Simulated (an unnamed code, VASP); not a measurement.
# GaSe: VASP beside the unnamed code, part 2 of 3

Aim: how closely do two programs agree when they are given the same cell, functional and k mesh? Of the first pair: The cell is taken from a series of runs on this material, whose earlier steps may have relaxed, scaled, displaced or heated it; both programs get it as it stands.

VASP 6.6.1 and the unnamed code.

So far: Starting point; VASP: relaxation of cell and atoms, PBEsol.

**3. The unnamed code: relaxation of cell and atoms, PBEsol**

Level of this step: the unnamed code beside VASP: Kohn-Sham DFT, plane waves, PBEsol (unnamed code).

The unnamed code runs on its default PAW (the set named soft_2) files.

The same cell, functional and mesh now go to the unnamed code, which takes its cutoff from its data sets.

input.yaml reads:

```yaml
crystal:
  lattice:
    - [1.8735719927, 1.0817072943, 8.1669317036]
    - [-1.8735719927, 1.0817072943, 8.1669317036]
    - [0.0, -2.1634145887, 8.1669317036]
  atoms:
    - { symbol: Ga, position: [0.9501916188, 0.9501916188, 0.9501916188] }
    - { symbol: Ga, position: [0.0494629986, 0.0494629986, 0.0494629986] }
    - { symbol: Se, position: [0.2357120502, 0.2357120502, 0.2357120502] }
    - { symbol: Se, position: [0.4306333324, 0.4306333324, 0.4306333324] }
kpoints:
  mp_grid: { grid: [9, 9, 9] }
hamiltonian:
  xc: pbesol
scf:
  occupations: { method: fixed }
output:
  forces: true
  stress: true
  eigenvalues: true
relax:
  adjacent_minimum: "off"
  f_tol: 0.001
  max_steps: 60
  cell: { stress_tol: 0.01 }
```

Launch:

```
> dft run input.yaml --threads 4 --pin off --max-ram 14336MiB --backend cpu --events-out ev --progress --plain --runs-dir out
```

Numbers of over 12 decimals in the logs are rounded to 6 here.

Log:

```text
basis.fft_grid_basis auto: the FFT boxes are laid along the combinations [[1, 0, -1], [0, 1, -1], [0, 0, 1]] of the cell's own vectors, 3.747, 3.747 and 8.449 Å long. The dense box has 27×27×60 points. Along the cell's own vectors, as sized, it would have 60×60×60, 4.94 times as many. Of the 6 symmetry operations that the crystal satisfies within crystal.symmetry.tolerance (time reversal apart; of a slab, those that  [...]
Engine: dft, aarch64-unknown-linux-gnu
Pseudopotentials: kind: paw
Pseudopotential: Ga, paw, valence charge 13, recommended cutoff 420 eV (normal), Ga.paw
Pseudopotential: Se, paw, valence charge 16, recommended cutoff 420 eV (normal), Se.paw
Functional definition: PBEsol
  exchange = pbesol_x
  correlation = pbesol_c
Crystal: 4 atoms, lattice volume = 99.309 Å³
Basis set: ecut = 420 eV, 1941 PW (Γ), FFT grids on a1−a3, a2−a3, a3, exchange–correlation on 54×54×120 points (8 copies of the dense FFT grid, shifted against one another)
Bands: 35, of which v1, the nominal top of the filled ones, is band 29 counted from 1 (28 counted from 0)
Symmetry: 6 space group operations
Space group: R3m (ITA 160), of the structure as read, at distance tolerance 4.6e-5 Å
k-points: 85 of 729 (time reversal used)
Non-local potential: Ga, projectors of the file, l = 0: 2, l = 1: 2, l = 2: 3, l = 3: 1
Non-local potential: Se, projectors of the file, l = 0: 2, l = 1: 2, l = 2: 3, l = 3: 1
PAW form: soft (Blöchl's): semilocal exchange-correlation on the pseudo side does not see the compensation charge
PAW frozen core: Ga, regenerated for the run's functional, and the local potential with it (the file was generated under x = pbe(κ = 0.804, μ = 0.219515), c = pbe(β = 0.066725))
PAW frozen core: Se, regenerated for the run's functional, and the local potential with it (the file was generated under x = pbe(κ = 0.804, μ = 0.219515), c = pbe(β = 0.066725))
PAW one-centre angular grid: Ga, 590 points (default); XC on 64 Gauss nodes
PAW one-centre angular grid: Se, 590 points (default); XC on 64 Gauss nodes
Initial density: superposition of atomic densities (neutral atoms: chi_scale 0, normalization atom), corrected by the library's trained network
Initial wavefunctions: pseudopotential atomic-orbital guess
Functional: x = pbesol(κ = 0.804, μ = 0.123457), c = pbesol(β = 0.046)
SCF iter   1: F=—  HF=-18337.048153 eV  |F-HF|=—  |Δ(HF+E_count)|=         —  Δρ=2.99e-3  dr2=1.29e-2  ethr=1.77e-3  ⟨swp⟩=4.8  Hψ=10401  notcnv=0  defer=327
preconditioner: auto → Resta (q_TF=auto, 2.494 Å⁻¹)  ε∞=3.5  [insulator: Δε(μ)=1.141 eV  Ē_g=14.563 eV  n_scr=30 (ndim 8)  ℏωp=23.0 eV  f_vac=0.120  ε∞_Penn≈3.5]
SCF iter   2: F=—  HF=-18337.043931 eV  |F-HF|=—  |Δ(HF+E_count)|=   4.22e-3  Δρ=1.29e-3  dr2=1.75e-3  ethr=2.22e-5  ⟨swp⟩=3.0  Hψ=6269  notcnv=0  defer=340
SCF iter   3: F=—  HF=-18337.043880 eV  |F-HF|=—  |Δ(HF+E_count)|=   5.16e-5  Δρ=5.76e-4  dr2=3.84e-4  ethr=3.02e-6  ⟨swp⟩=2.0  Hψ=3121  notcnv=0  defer=340
SCF iter   4: F=—  HF=-18337.043939 eV  |F-HF|=—  |Δ(HF+E_count)|=   5.90e-5  Δρ=1.10e-4  dr2=1.17e-5  ethr=6.62e-7  ⟨swp⟩=2.0  Hψ=3814  notcnv=0  defer=340
SCF iter   5: F=—  HF=-18337.043948 eV  |F-HF|=—  |Δ(HF+E_count)|=   8.88e-6  Δρ=6.30e-5  dr2=4.56e-6  ethr=2.02e-8  ⟨swp⟩=2.0  Hψ=5344  notcnv=0  defer=96
SCF iter   6: F=—  HF=-18337.043944 eV  |F-HF|=—  |Δ(HF+E_count)|=   3.49e-6  Δρ=1.57e-5  dr2=2.01e-7  ethr=7.87e-9  ⟨swp⟩=2.9  Hψ=5294  notcnv=0  defer=96
SCF iter   7: F=-18337.043944 eV  HF=-18337.043944 eV  |F-HF|=1.53e-8  |Δ(HF+E_count)|=   2.41e-7  Δρ=4.33e-6  dr2=2.14e-8  ethr=1.72e-10  ⟨swp⟩=9.9  Hψ=14356  notcnv=0
SCF 1 converged in 7 iterations: F = -18337.043944 eV  dr2 = 2.14e-8
  greatest PAW one-centre occupation: 1.000 electrons in one spin orbital (limit 2), on the Se atom at site 2 (counted from 0), in its partial waves of l = 2
relax step   1: F+E_penalty+E_count = -18337.04394427 eV  Δ(F+E_penalty+E_count) = +0.000e0 eV  max|allowed force component| = 9.409e-4 eV/Å  Δτ_max = 0.0000 Å  P = +0.002 GPa  Ω = 99.309 Å³  (7 SCF iters, dr2 threshold 1.00e-7 eV, accepted)
Initial density: handed on by an earlier stage of this run
Initial wavefunctions: pseudopotential atomic-orbital guess (no wavefunctions were taken with the density)
iter 1 solved again at ethr=1.11e-7 eV; its pass at ethr=3.10e-3 eV (dr2=6.43e-5 eV) is discarded
SCF iter   1: F=—  HF=-18337.043949 eV  |F-HF|=—  |Δ(HF+E_count)|=         —  Δρ=4.28e-6  dr2=2.13e-8  ethr=1.11e-7  ⟨swp⟩=2.9  Hψ=16893  notcnv=0  defer=340
eigensolver tolerance schedule: the retry pair's looser diagonalisation over-reported the residual by 3019.32 of it (diagonalisation noise at 0.12 of the residual, at the tolerance the schedule requests for it); recorded, not acted on — ethr = c·dr2/N_el stays at c = 1.0e-1
preconditioner: auto → Resta (q_TF=auto, 2.494 Å⁻¹)  ε∞=3.5  [insulator: Δε(μ)=1.146 eV  Ē_g=14.592 eV  n_scr=30 (ndim 8)  ℏωp=23.0 eV  f_vac=0.111  ε∞_Penn≈3.5]
SCF iter   2: F=—  HF=-18337.043944 eV  |F-HF|=—  |Δ(HF+E_count)|=   4.27e-6  Δρ=2.80e-6  dr2=9.40e-9  ethr=3.67e-11  ⟨swp⟩=2.6  Hψ=5861  notcnv=0  defer=109
SCF iter   3: F=—  HF=-18337.043944 eV  |F-HF|=—  |Δ(HF+E_count)|=   1.40e-8  Δρ=1.24e-6  dr2=2.01e-9  ethr=1.62e-11  ⟨swp⟩=2.0  Hψ=4368  notcnv=0  defer=109
SCF iter   4: F=—  HF=-18337.043944 eV  |F-HF|=—  |Δ(HF+E_count)|=   2.58e-9  Δρ=5.31e-7  dr2=3.73e-10  ethr=3.47e-12  ⟨swp⟩=2.0  Hψ=4494  notcnv=0  defer=109
SCF iter   5: F=—  HF=-18337.043944 eV  |F-HF|=—  |Δ(HF+E_count)|=  1.53e-10  Δρ=1.93e-7  dr2=5.82e-11  ethr=1.00e-12  ⟨swp⟩=2.0  Hψ=4494  notcnv=0  defer=109
SCF iter   6: F=—  HF=-18337.043944 eV  |F-HF|=—  |Δ(HF+E_count)|=  1.46e-11  Δρ=7.20e-8  dr2=7.14e-12  ethr=1.00e-12  ⟨swp⟩=1.0  Hψ=2882  notcnv=0  defer=109
SCF iter   7: F=-18337.043944 eV  HF=-18337.043944 eV  |F-HF|=3.64e-12  |Δ(HF+E_count)|=  3.64e-12  Δρ=1.85e-8  dr2=3.17e-13  ethr=1.00e-12  ⟨swp⟩=10.7  Hψ=16497  notcnv=0
SCF 2 converged in 7 iterations: F = -18337.043944 eV  dr2 = 3.17e-13
relax step   2: F+E_penalty+E_count = -18337.04394429 eV  Δ(F+E_penalty+E_count) = -1.224e-8 eV  max|allowed force component| = 9.205e-4 eV/Å  Δτ_max = 0.0000 Å  P = +0.002 GPa  Ω = 99.309 Å³  stress off target by 6.66e-3 GPa  SCF on the basis re-selected at this cell (its energy is not comparable with the rows above)  (7 SCF iters)
basis re-selected at this cell: Δ(F+E_penalty+E_count) = -1.224e-8 eV, ΔP = -0.000 GPa vs the last step (what re-selecting the basis moved, of the pressure what is left beyond the Pulay correction that the steps carried, after the strain that the cell walked since its last selection, with what the two solves' SCF thresholds leave and, on support functions, any second-order correction that the steps lacked; it is no m [...]
SCF converged after 7 iterations
Free energy (F): -18337.043944 eV
Harris-Foulkes:  -18337.043944 eV  (|F-HF|=3.64e-12)
Internal energy: -18337.043944 eV  (E = F + TS)
E sigma→0 (E₀):  -18337.043944 eV
Fermi energy:    6.889104 eV
--- Per-component energies (eV) ---
  E_band       = -949.774506
  E_kinetic    = 468.253439
  E_local      = -9608.285960  (includes V_loc(G=0)·N_el)
  E_nonlocal   = -333.874652
  E_hartree    = 4610.927988
  E_xc         = -343.446248
  E_vxc        = -311.973785  (∫ρ·V_xc dr)
  E_paw        = -7633.983835  (= ΣΔE_a)
  E_vpaw       = -385.748124  (= ΣTr[D̂ρ^β])
  E_aug_tail   = -0.001395  (compensation charges beyond the density's cutoff)
  E_ewald      = -5500.376137
  E_core_change = 3.742857  (= ΣΔE_core)
  E_smearing   = -0.000000  (= −TS)
  E_closure    = 0.000000  (closes the sum)
  Σ components = -18337.043944   (vs F -18337.043944, Δ=0.00e0)
--- Forces (eV/Å), atoms counted from 1 ---
  atom   1  Ga     0.00000000     0.00000000    -0.00018657
  atom   2  Ga    -0.00000000     0.00000000    -0.00002194
  atom   3  Se     0.00000000    -0.00000000     0.00092053
  atom   4  Se     0.00000000     0.00000000    -0.00071209
  max |Σ_I F_I| component: 7.81e-8 eV/Å
--- Stress (GPa, compression-positive) ---
        0.005800       0.000000       0.000000
        0.000000       0.005800       0.000000
        0.000000       0.000000      -0.006659
  P = ⅓ Tr σ = 0.0016 GPa (0.016 kbar)
--- Band table (eV; the first three rows and the last of 85) ---
  k-point 0: bands = [... 25 lower, 5.7456, 5.7456, 5.7983, 5.7983, 8.8630, 9.2651, 11.0762, 11.0762, ... 2 higher]
  k-point 1: bands = [... 25 lower, 5.1517, 5.5324, 5.6117, 5.8334, 9.4262, 9.8532, 10.6557, 11.3068, ... 2 higher]
  k-point 2: bands = [... 25 lower, 4.5811, 5.0847, 5.1910, 5.9109, 9.0793, 9.5589, 11.3560, 11.6804, ... 2 higher]
  k-point 84: bands = [... 25 lower, 4.8689, 5.4586, 5.6926, 6.8596, 8.8642, 9.8394, 10.7618, 11.2508, ... 2 higher]
--- Relaxed structure (1 steps of the walk, 1 accepted, 1 SCFs on fresh bases) ---
  F+E_penalty+E_count = -18337.04394429 eV   max|allowed force component| = 9.205e-4 eV/Å   (the final SCF, on the basis selected at the relaxed cell)
  cell:  # Å, volume = 99.3094 Å³
    - [1.873572, 1.081707, 8.166932]
    - [-1.873572, 1.081707, 8.166932]
    - [0.0, -2.163415, 8.166932]
  atoms:
    - { symbol: Ga, position: [0.950192, 0.950192, 0.950192] }
    - { symbol: Ga, position: [0.049463, 0.049463, 0.049463] }
    - { symbol: Se, position: [0.235712, 0.235712, 0.2357120502] }
    - { symbol: Se, position: [0.4306333324, 0.4306333324, 0.430633] }
```

It took 16 s on 4 threads of Arm Neoverse V1, shared host; peak memory 0.55 GiB.

**4. Side by side**

Known differences besides the potentials themselves: fixed occupations in the unnamed code, narrow Gaussian smearing in VASP; the data sets hold 58 valence electrons in the unnamed code (on its default PAW (the set named soft_2) files) and 38 in VASP; the cutoff is 420 eV in the unnamed code and 500 eV in VASP; the unnamed code makes its cores anew for this functional, VASP keeps those of its PBE data sets; the unnamed code adds a Pulay correction to the stress that steers its cell, VASP none. Total energies have different zeros and are not compared.

Both answers:

```
                                         quantity  unnamed  VASP  difference
                                      volume (Å³)   99.31  99.43     -0.12 %
edge a after relaxation, in the typed setting (Å)   8.449  8.451     -0.03 %
```

**5. The unnamed code: relaxation, PBEsol**

The two programs are compared at the cell with which this relaxation starts, whose forces are those of its first step.

The structure compared here is the start of the unnamed-code relaxation; VASP solves that cell, so the two are compared at the walk's first step.

input.yaml, the sections that differ from step 3:

```yaml
crystal:
  lattice:
    - [1.8641568992, 1.0762714875, 8.1258911531]
    - [-1.8641568992, 1.0762714875, 8.1258911531]
    - [0.0, -2.1525429751, 8.1258911531]
  atoms:
    - { symbol: Ga, position: [0.9501916188, 0.9501916188, 0.9501916188] }
    - { symbol: Ga, position: [0.0494629986, 0.0494629986, 0.0494629986] }
    - { symbol: Se, position: [0.2357120502, 0.2357120502, 0.2357120502] }
    - { symbol: Se, position: [0.4306333324, 0.4306333324, 0.4306333324] }
relax:
  adjacent_minimum: "off"
  f_tol: 0.001
  max_steps: 60
  cell: { stress_tol: 0.01, fix: [volume] }
# kpoints, hamiltonian, scf, output: as in step 3
```

Log:

```text
[...]
Crystal: 4 atoms, lattice volume = 97.820 Å³
Basis set: ecut = 420 eV, 1923 PW (Γ), FFT grids on a1−a3, a2−a3, a3, exchange–correlation on 50×50×120 points (8 copies of the dense FFT grid, shifted against one another)
Bands: 35, of which v1, the nominal top of the filled ones, is band 29 counted from 1 (28 counted from 0)
Symmetry: 6 space group operations
[...]
--- Relaxed structure (4 steps of the walk, 4 accepted, 1 SCFs on fresh bases) ---
[...]
cell:  # Å, volume = 97.8198 Å³
    - [1.871524, 1.080525, 8.062047]
    - [-1.871524, 1.080525, 8.062047]
    - [0, -2.161049, 8.062047]
  atoms:
    - { symbol: Ga, position: [0.949591, 0.949591, 0.949591] }
    - { symbol: Ga, position: [0.050057, 0.050057, 0.050057] }
    - { symbol: Se, position: [0.234483, 0.234483, 0.234483] }
    - { symbol: Se, position: [0.431870, 0.431870, 0.431870] }
[key lines of the parts left out:]
SCF converged after 9 iterations
Free energy (F): -18337.042980 eV
Fermi energy:    7.138948 eV
P = ⅓ Tr σ = 0.2206 GPa (2.206 kbar)
```

The job ended after 37 s (4 threads of Arm Neoverse V1, shared host; peak memory 0.56 GiB).

**6. VASP: single point, PBEsol, start cell, pair 2**

The same cell, functional and mesh now go to VASP, with its own data sets.

INCAR reads:

```
SYSTEM = GaSe
PREC = Accurate
ENCUT = 400
EDIFF = 1E-06
NELM = 120
ISMEAR = 0
SIGMA = 0.01
LREAL = .FALSE.
ALGO = Normal
GGA = PS
NBANDS = 25
LORBIT = 11
LWAVE = .FALSE.
LCHARG = .FALSE.
ISIF = 2
LASPH = .TRUE.
GGA_COMPAT = .FALSE.
EFERMI = MIDGAP
KPAR = 2
```

POSCAR reads:

```
GaSe
1.0
    1.8641570000      1.0762710000      8.1258910000
   -1.8641570000      1.0762710000      8.1258910000
    0.0000000000     -2.1525430000      8.1258910000
Ga Se
2 2
Direct
    0.9501917836      0.9501917836      0.9501913421
    0.0494630142      0.0494630142      0.0494629913
    0.2357120751      0.2357120751      0.2357119656
    0.4306334171      0.4306334171      0.4306332171
```

KPOINTS reads:

```
Automatic mesh
0
Gamma
9 9 9
0 0 0
```

Potentials, in the order of the species: Ga_d and Se (PBE family, release 64).

Launch:

```
> mpirun -np 2 vasp_std
```

Log:

```text
[banner, memory and clock lines left out]
running    2 mpi-ranks, on    1 nodes
[...]
[... a notice as in an earlier step ...]

 LDA part: xc-table for (Slater+PW92), standard interpolation
 POSCAR, INCAR and KPOINTS ok, starting setup
[...]
entering main loop
       N       E                     dE             d eps       ncg     rms          rms(c)
DAV:   1     0.247966036492E+03    0.24797E+03   -0.15887E+04  4285   0.180E+03
DAV:   2     0.127827745226E+02   -0.23518E+03   -0.22915E+03  4734   0.405E+02
DAV:   3    -0.160502042429E+02   -0.28833E+02   -0.28524E+02  5470   0.122E+02
DAV:   4    -0.169075578263E+02   -0.85735E+00   -0.85571E+00  4937   0.232E+01
[...]
DAV:  12    -0.166170358061E+02   -0.74845E-05   -0.23091E-05  5324   0.155E-01    0.128E-02
DAV:  13    -0.166170384109E+02   -0.26048E-05   -0.93226E-06  4979   0.326E-02    0.521E-03
DAV:  14    -0.166170387224E+02   -0.31156E-06   -0.15607E-06  4034   0.282E-02
   1 F= -.16617039E+02 E0= -.16617039E+02  d E =0.000000E+00
```

(Part 2 of 3 ends here.)

[Lines on the potential files, build, host, timing and source positions are cut from VASP's logs without a mark.]

[Logs are printed without paths, hosts, clocks, repeated set-up lines and the standing remarks that a program may print on its own settings, such as how far it seeks lower states.]

[Hosts, paths, dates, database ids (printed as entryN), source tags and the programs' standing remarks are cut or masked in the printed files.]

[VASP runs that did not converge can be left out without a line of their own.]
